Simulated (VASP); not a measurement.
# SrMn2As2: input slips in a magnetic run and what they do

Some runs on the magnet SrMn2As2 get a fault in the input on purpose. Which of them show, and how? The starting structure is a computed structure from the Materials Project. The reference starts from antiferromagnetic moments, in one pattern that fits into this cell.

Calculated with VASP 6.6.1; Kohn-Sham DFT with plane waves and PAW; PBEsol.

## Step 1: The starting structure

The structure is trigonal, space group P-3m1 (No. 164). The conventional cell has a = 4.076 Å, b = 4.076 Å, c = 7.351 Å, α = 90.00°, β = 90.00°, γ = 120.00°. Nearest to Sr lie 6 As at 3.14 Å. Nearest to As lie 4 Mn at 2.43 to 2.48 Å and 3 Sr at 3.14 Å. Mn has 4 As at 2.43 to 2.48 Å nearest. Farther neighbours are not listed.

## Step 2: Reference run

The input, INCAR:

```
SYSTEM = SrMn2As2
PREC = Accurate
ENCUT = 400
EDIFF = 1E-07
NELM = 200
ISMEAR = 1
SIGMA = 0.15
LREAL = .FALSE.
ALGO = Normal
GGA = PS
NBANDS = 31
ISPIN = 2
MAGMOM = 0 0 0 4.8 -4.8
LASPH = .TRUE.
LMAXMIX = 4
LORBIT = 11
LWAVE = .FALSE.
LCHARG = .FALSE.
KPAR = 8
```

The input, POSCAR:

```
SrMn2As2
1.0
    4.0763099881      0.0000000000      0.0000000000
   -2.0381549941      3.5301880034      0.0000000000
    0.0000000000      0.0000000000      7.3514670000
Sr As Mn
1 2 2
Direct
    0.0000000000      0.0000000000      0.0000000000
    0.3333333333      0.6666666667      0.2820430000
    0.6666666667      0.3333333333      0.7179570000
    0.3333333333      0.6666666667      0.6123170000
    0.6666666667      0.3333333333      0.3876830000
```

The input, KPOINTS:

```
Automatic mesh
0
Gamma
8 8 4
0 0 0
```

The projector-augmented-wave data sets are Sr_sv, As and Mn_pv (PBE family, release 64).

Command:

```bash
mpirun -np 8 vasp_std
```

The program printed:

```text
[banner, memory and clock lines left out]
running    8 mpi-ranks, on    1 nodes
 distrk:  each k-point on    1 cores,    8 groups
 distr:  one band on    1 cores,    1 groups

 POSCAR found type information on POSCAR SrAsMn
 POSCAR found :  3 types and       5 ions
|                                                                             |
|           W    W    AA    RRRRR   N    N  II  N    N   GGGG   !!!           |
|           W    W   A  A   R    R  NN   N  II  NN   N  G    G  !!!           |
|           W    W  A    A  R    R  N N  N  II  N N  N  G       !!!           |
|           W WW W  AAAAAA  RRRRR   N  N N  II  N  N N  G  GGG   !            |
|           WW  WW  A    A  R   R   N   NN  II  N   NN  G    G                |
|           W    W  A    A  R    R  N    N  II  N    N   GGGG   !!!           |
|                                                                             |
|     For optimal performance we recommend to set                             |
|       NCORE = 2 up to number-of-cores-per-socket                            |
|     NCORE specifies how many cores store one orbital (NPAR=cpu/NCORE).      |
|     This setting can greatly improve the performance of VASP for DFT.       |
|     The default, NCORE=1 might be grossly inefficient on modern             |
|     multi-core architectures or massively parallel machines. Do your        |
|     Unfortunately you need to use the default for GW and RPA                |
|     calculations (for HF NCORE is supported but not extensively tested      |
|     yet).                                                                   |
|                                                                             |

|                                                                             |
|               ----> ADVICE to this user running VASP <----                  |
|                                                                             |
|     You enforced a specific xc type in the INCAR file but a different       |
|     [... a line on the potential file left out ...]
|     I HOPE YOU KNOW WHAT YOU ARE DOING!                                     |
|                                                                             |

 LDA part: xc-table for (Slater+PW92), standard interpolation
 POSCAR, INCAR and KPOINTS ok, starting setup
 FFT: planning ... GRIDC
 FFT: planning ... GRID_SOFT
 FFT: planning ... GRID
 WAVECAR not read
 entering main loop
       N       E                     dE             d eps       ncg     rms          rms(c)
DAV:   1     0.389613508739E+03    0.38961E+03   -0.21500E+04  4780   0.127E+03
DAV:   2    -0.917144684235E+01   -0.39878E+03   -0.38195E+03  4526   0.375E+02
DAV:   3    -0.361500159705E+02   -0.26979E+02   -0.26221E+02  5430   0.100E+02
DAV:   4    -0.371847817322E+02   -0.10348E+01   -0.10296E+01  6923   0.169E+01
DAV:   5    -0.372091249063E+02   -0.24343E-01   -0.24332E-01  5598   0.223E+00    0.301E+01
DAV:   6    -0.381027163142E+02   -0.89359E+00   -0.57351E+01  5986   0.596E+01    0.256E+01
DAV:   7    -0.341311942020E+02    0.39715E+01   -0.33477E+01  5385   0.548E+01    0.137E+01
DAV:   8    -0.340567373268E+02    0.74457E-01   -0.34173E+00  5178   0.109E+01    0.747E+00
DAV:   9    -0.339260647841E+02    0.13067E+00   -0.10481E+00  5795   0.841E+00    0.239E+00
DAV:  10    -0.339434510522E+02   -0.17386E-01   -0.16841E-01  6221   0.205E+00    0.898E-01
DAV:  11    -0.339484602499E+02   -0.50092E-02   -0.19406E-02  5212   0.102E+00    0.350E-01
DAV:  12    -0.339502476192E+02   -0.17874E-02   -0.68796E-03  5777   0.481E-01    0.157E-01
DAV:  13    -0.339503021227E+02   -0.54503E-04   -0.51814E-04  5405   0.175E-01    0.931E-02
DAV:  14    -0.339502907755E+02    0.11347E-04   -0.20840E-04  6552   0.109E-01    0.425E-02
DAV:  15    -0.339502946612E+02   -0.38857E-05   -0.69989E-05  6033   0.494E-02    0.166E-02
DAV:  16    -0.339502954623E+02   -0.80113E-06   -0.86417E-06  5534   0.244E-02    0.987E-03
DAV:  17    -0.339502955687E+02   -0.10640E-06   -0.54360E-06  6540   0.151E-02    0.304E-03
DAV:  18    -0.339502955668E+02    0.18772E-08   -0.48729E-07  4445   0.503E-03
   1 F= -.33950296E+02 E0= -.33949818E+02  d E =-.143237E-02  mag=    -0.0000
```

It took 21 s on 8 MPI ranks of AMD EPYC 9R45, shared host; peak memory 2.4 GiB.

The logs omit lines about the potential files and the build; timing stands in the text.

Parts of OUTCAR (step 2):

```text
ion  position               nearest neighbor table
   1  0.000  0.000  0.000-   2 3.14   3 3.14   3 3.14   2 3.14   3 3.14   2 3.14   4 3.70   5 3.70
                             5 3.70   4 3.70   4 3.70   5 3.70
   2  0.333  0.667  0.282-   4 2.43   5 2.48   5 2.48   5 2.48   1 3.14   1 3.14   1 3.14
   3  0.667  0.333  0.718-   5 2.43   4 2.48   4 2.48   4 2.48   1 3.14   1 3.14   1 3.14
   4  0.333  0.667  0.612-   2 2.43   3 2.48   3 2.48   3 2.48   5 2.88   5 2.88   5 2.88   1 3.70
                             1 3.70   1 3.70
   5  0.667  0.333  0.388-   3 2.43   2 2.48   2 2.48   2 2.48   4 2.88   4 2.88   4 2.88   1 3.70
                             1 3.70   1 3.70

  LATTYP: Found a hexagonal cell.
 ALAT       =     4.0763099881
 C/A-ratio  =     1.8034612239

 Subroutine GETGRP returns: Found 12 space group operations
 (whereof 12 operations were pure point group operations)

The static configuration has the point symmetry D_3d.

 Found     35 irreducible k-points:

   k-points           NKPTS =     35   k-points in BZ     NKDIM =     35   number of bands    NBANDS=     31

   dimension x,y,z NGX =    28 NGY =   28 NGZ =   48
   dimension x,y,z NGXF=    56 NGYF=   56 NGZF=   96

   ENCUT  =  400.0 eV  29.40 Ry    5.42 a.u.   6.65  6.65 11.99*2*pi/ulx,y,z

   NELECT =      46.0000    total number of electrons

 k-points in reciprocal lattice and weights: Automatic mesh
   0.00000000  0.00000000  0.00000000       0.004
   0.12500000  0.00000000  0.00000000       0.023
   0.25000000  0.00000000  0.00000000       0.023
   0.37500000  0.00000000  0.00000000       0.023
   0.50000000  0.00000000  0.00000000       0.012
   0.12500000  0.12500000  0.00000000       0.023
   0.25000000  0.12500000  0.00000000       0.047
   0.37500000  0.12500000  0.00000000       0.047
   0.25000000  0.25000000  0.00000000       0.023
[...]
0.25000000  0.25000000  0.50000000       0.023
   0.37500000  0.25000000  0.50000000       0.023

 average (electrostatic) potential at core
       1 -35.9973       2 -48.9852       3 -48.9852       4 -69.5791       5 -69.5791

 E-fermi :   5.0798

 spin component 1
 k-point     1 :       0.0000    0.0000    0.0000
  band No.  band energies     occupation
    ...
     17       2.0122      1.00000
     18       2.0122      1.00000
     19       3.2146      1.00000
     20       3.2146      1.00000
     21       4.4258      1.00000
     22       5.3380     -0.01764
     23       5.3380     -0.01764
     24       6.1915     -0.00000
     25       6.1915     -0.00000
     26       6.2456     -0.00000
    ...

 k-point     2 :       0.1250    0.0000    0.0000
  band No.  band energies     occupation
    ...
     18       2.0250      1.00000
     19       3.0216      1.00000
     20       3.1994      1.00000
     21       4.3709      1.00000
     22       4.8260      1.01888
     23       5.1256      0.25484
     24       5.5936     -0.00001
     25       6.1741     -0.00000
     26       6.5786     -0.00000
     27       6.9438     -0.00000
    ...

 k-point     3 :       0.2500    0.0000    0.0000
  band No.  band energies     occupation
    ...
     19       2.7476      1.00000
     20       3.1652      1.00000
     21       3.8284      1.00000
     22       4.2638      1.00000
     23       4.6164      1.00006
     24       5.1466      0.16166
     25       6.1490     -0.00000
     26       6.2598     -0.00000
     27       6.8440     -0.00000
     28       7.1645     -0.00000
    ...

 k-point     4 :       0.3750    0.0000    0.0000
  band No.  band energies     occupation
    ...
     20       3.1344      1.00000
     21       3.2310      1.00000
     22       3.8948      1.00000
     23       4.1103      1.00000
     24       4.9462      1.00976
     25       5.9714     -0.00000
     26       6.0715     -0.00000
     27       6.1816     -0.00000
     28       6.9098     -0.00000
     29       7.9328     -0.00000
    ...

 k-point     5 :       0.5000    0.0000    0.0000
  band No.  band energies     occupation
    ...
     20       2.9509      1.00000
     21       3.1232      1.00000
     22       3.6671      1.00000
     23       3.8856      1.00000
     24       4.9253      1.02797
     25       5.8243     -0.00000
     26       5.9708     -0.00000
     27       6.0154     -0.00000
     28       6.8416     -0.00000
     29       7.9347     -0.00000
    ...

 k-point     6 :       0.1250    0.1250    0.0000
  band No.  band energies     occupation
    ...
     19       2.8314      1.00000
     20       3.1187      1.00000
     21       4.1623      1.00000
     22       4.2058      1.00000
     23       4.7181      1.00170
     24       5.3060     -0.02729
     25       6.1188     -0.00000
     26       6.4316     -0.00000
     27       6.8840     -0.00000
     28       7.1556     -0.00000
    ...

  Total        0.5819339      0.5819339     -2.2360768     -0.0000000      0.0000000     -0.0000000
  in kB        8.8134347      8.8134347    -33.8655592     -0.0000000      0.0000000     -0.0000000
  external PRESSURE =      -5.4128966 kB  Pullay stress =       0.0000000 kB

  energy-cutoff  :      400.00
  volume of cell :      105.79
      direct lattice vectors                 reciprocal lattice vectors
     4.076309988  0.000000000  0.000000000     0.245319910  0.141635516  0.000000000
    -2.038154994  3.530188003  0.000000000     0.000000000  0.283271032  0.000000000
     0.000000000  0.000000000  7.351467000     0.000000000  0.000000000  0.136027272

 POSITION                                       TOTAL-FORCE (eV/Angst)
 -----------------------------------------------------------------------------------
      0.00000      0.00000      0.00000        -0.000000      0.000000      0.000000
     -0.00000      2.35346      2.07343        -0.000000      0.000000      0.001512
      2.03815      1.17673      5.27804        -0.000000     -0.000000     -0.001512
     -0.00000      2.35346      4.50143         0.000000     -0.000000     -0.341039
      2.03815      1.17673      2.85004         0.000000      0.000000      0.341039
 -----------------------------------------------------------------------------------
    total drift:                               -0.000000      0.000000      0.000000

  FREE ENERGIE OF THE ION-ELECTRON SYSTEM (eV)
  ---------------------------------------------------
  free  energy   TOTEN  =       -33.9502955668 eV

  energy  without entropy=      -33.9488631977  energy(sigma->0) =      -33.94981811

 total charge
# of ion       s       p       d       tot
------------------------------------------
    1        2.014   5.744   0.247   8.005
    2        1.203   1.641   0.041   2.884
    3        1.203   1.641   0.041   2.884
    4        0.296   6.264   5.032  11.592
    5        0.296   6.264   5.032  11.592
--------------------------------------------------
tot          5.012  21.554  10.392  36.958

 magnetization (x)
# of ion       s       p       d       tot
------------------------------------------
    1        0.000   0.000   0.000   0.000
    2        0.000   0.028  -0.010   0.018
    3       -0.000  -0.028   0.010  -0.018
    4        0.040   0.053   3.325   3.419
    5       -0.040  -0.053  -3.325  -3.419
--------------------------------------------------
tot          0.000   0.000  -0.000  -0.000

[... 1 further part left out ...]
```

The run shows no gap at this level; if that holds and bands cross the Fermi level widely, this k-mesh is coarse for it. The PAW data sets were made with PBE, which is usual practice but a small mismatch for other functionals.

Reference: the moments inside the Mn spheres have a mean size of 3.42 μB, and the cell carries 0.00 μB, with no gap.

## Step 3: Run with a smearing far too wide

A slip made on purpose: a smearing far too wide. Against step 2 the input has ISMEAR = -1 and SIGMA = 0.8 (also changed: NELM).

INCAR: that of step 2 with these lines changed.

```diff
@@ -4,5 +4,5 @@
 EDIFF = 1E-07
-NELM = 200
-ISMEAR = 1
-SIGMA = 0.15
+NELM = 60
+ISMEAR = -1
+SIGMA = 0.8
 LREAL = .FALSE.
```

POSCAR is that of step 2.

KPOINTS is that of step 2.

Command:

```bash
mpirun -np 8 vasp_std
```

The program printed:

```text
[banner, memory and clock lines left out]
running    8 mpi-ranks, on    1 nodes
[...]
[... a notice as in an earlier step ...]

 [... a notice as in an earlier step ...]

 LDA part: xc-table for (Slater+PW92), standard interpolation
 POSCAR, INCAR and KPOINTS ok, starting setup
[...]
entering main loop
       N       E                     dE             d eps       ncg     rms          rms(c)
DAV:   1     0.386970649992E+03    0.38697E+03   -0.21500E+04  4780   0.127E+03
DAV:   2    -0.120135971278E+02   -0.39898E+03   -0.38397E+03  4526   0.375E+02
DAV:   3    -0.395074466797E+02   -0.27494E+02   -0.26687E+02  5430   0.101E+02
DAV:   4    -0.406290851174E+02   -0.11216E+01   -0.11093E+01  6923   0.171E+01
[...]
DAV:  27    -0.384737602543E+02   -0.21122E-06   -0.20962E-06  2485   0.406E-04    0.958E-05
DAV:  28    -0.384737603858E+02   -0.13150E-06   -0.13000E-06  2422   0.257E-04    0.571E-05
DAV:  29    -0.384737604385E+02   -0.52779E-07   -0.51652E-07  2380   0.144E-04
   1 F= -.38473760E+02 E0= -.33345127E+02  d E =-.102573E+02  mag=     0.0000
```

The job ended after 29 s (8 MPI ranks; peak memory 2.5 GiB).

OUTCAR, selected parts (step 3):

```text
  Total       -2.2784706     -2.2784706     -2.2188512      0.0000000      0.0000000     -0.0000000
  in kB      -34.5076158    -34.5076158    -33.6046754      0.0000000      0.0000000     -0.0000000
  external PRESSURE =     -34.2066357 kB  Pullay stress =       0.0000000 kB

 POSITION                                       TOTAL-FORCE (eV/Angst)
 -----------------------------------------------------------------------------------
      0.00000      0.00000      0.00000        -0.000000      0.000000      0.000000
     -0.00000      2.35346      2.07343        -0.000000     -0.000000      0.453750
      2.03815      1.17673      5.27804         0.000000      0.000000     -0.453750
     -0.00000      2.35346      4.50143        -0.000000     -0.000000     -0.095935
      2.03815      1.17673      2.85004         0.000000      0.000000      0.095935
 -----------------------------------------------------------------------------------
    total drift:                               -0.000000      0.000000      0.000000

  FREE ENERGIE OF THE ION-ELECTRON SYSTEM (eV)
  ---------------------------------------------------
  free  energy   TOTEN  =       -38.4737604385 eV

  energy  without entropy=      -28.2164940198  energy(sigma->0) =      -33.34512723

 magnetization (x)
# of ion       s       p       d       tot
------------------------------------------
    1        0.000   0.000   0.000   0.000
    2       -0.000   0.000  -0.000   0.000
    3        0.000  -0.000   0.000  -0.000
    4        0.000   0.000   0.000   0.000
    5       -0.000  -0.000  -0.000  -0.000
--------------------------------------------------
tot          0.000   0.000   0.000   0.000

[... 2 parts as in an earlier step ...]

[... 1 further part left out ...]
[key lines of the parts left out:]
E-fermi :   4.7410
```

A smearing far too wide: the moments inside the Mn spheres have a mean size of 0.00 μB, and the cell carries 0.00 μB, with no gap.

## Step 4: Run with a list of starting moments that is one short

A slip made on purpose: a list of starting moments that is one short. Against step 2 the input has MAGMOM = 1 1 1 1 (also changed: NELM).

INCAR: that of step 3 with these lines changed.

```diff
@@ -5,4 +5,4 @@
 NELM = 60
-ISMEAR = -1
-SIGMA = 0.8
+ISMEAR = 1
+SIGMA = 0.15
 LREAL = .FALSE.
@@ -12,3 +12,3 @@
 ISPIN = 2
-MAGMOM = 0 0 0 4.8 -4.8
+MAGMOM = 1 1 1 1
 LASPH = .TRUE.
```

POSCAR is that of step 3.

KPOINTS is that of step 3.

Command:

```bash
mpirun -np 8 vasp_std
```

The program printed:

```text
running    8 mpi-ranks, on    1 nodes
[...]
-----------------------------------------------------------------------------
|                                                                             |
|     EEEEEEE  RRRRRR   RRRRRR   OOOOOOO  RRRRRR      ###     ###     ###     |
|     E        R     R  R     R  O     O  R     R     ###     ###     ###     |
|     E        R     R  R     R  O     O  R     R     ###     ###     ###     |
|     EEEEE    RRRRRR   RRRRRR   O     O  RRRRRR       #       #       #      |
|     E        R   R    R   R    O     O  R   R                               |
|     E        R    R   R    R   O     O  R    R      ###     ###     ###     |
|     EEEEEEE  R     R  R     R  OOOOOOO  R     R     ###     ###     ###     |
|                                                                             |
|     ERROR: You have set 4 value(s) for MAGMOM; however for                  |
|     spin-polarized calculations (ISPIN=2), MAGMOM has to be a list of       |
|     NIONS values. NIONS=5 in your calculation.                              |
|                                                                             |
|       ---->  I REFUSE TO CONTINUE WITH THIS SICK JOB ... BYE!!! <----       |
|                                                                             |
 -----------------------------------------------------------------------------

1
1
1
1
1
1
1
1
```

Run time: 6.6 s. Hardware: 8 MPI ranks.

VASP stopped with this message: “ERROR: You have set 4 value(s) for MAGMOM; however for spin-polarized calculations (ISPIN=2), MAGMOM has to be a list of NIONS values. NIONS=5 in your calculation”.

[end of part 1 of 2]

[Lines on the potential files, build, host, timing and source positions are cut from VASP's logs without a mark.]

[Logs are printed without paths, hosts, clocks, repeated set-up lines and the standing remarks that a program may print on its own settings, such as how far it seeks lower states.]

[Hosts, paths, dates, database ids (printed as entryN), source tags and the programs' standing remarks are cut or masked in the printed files.]
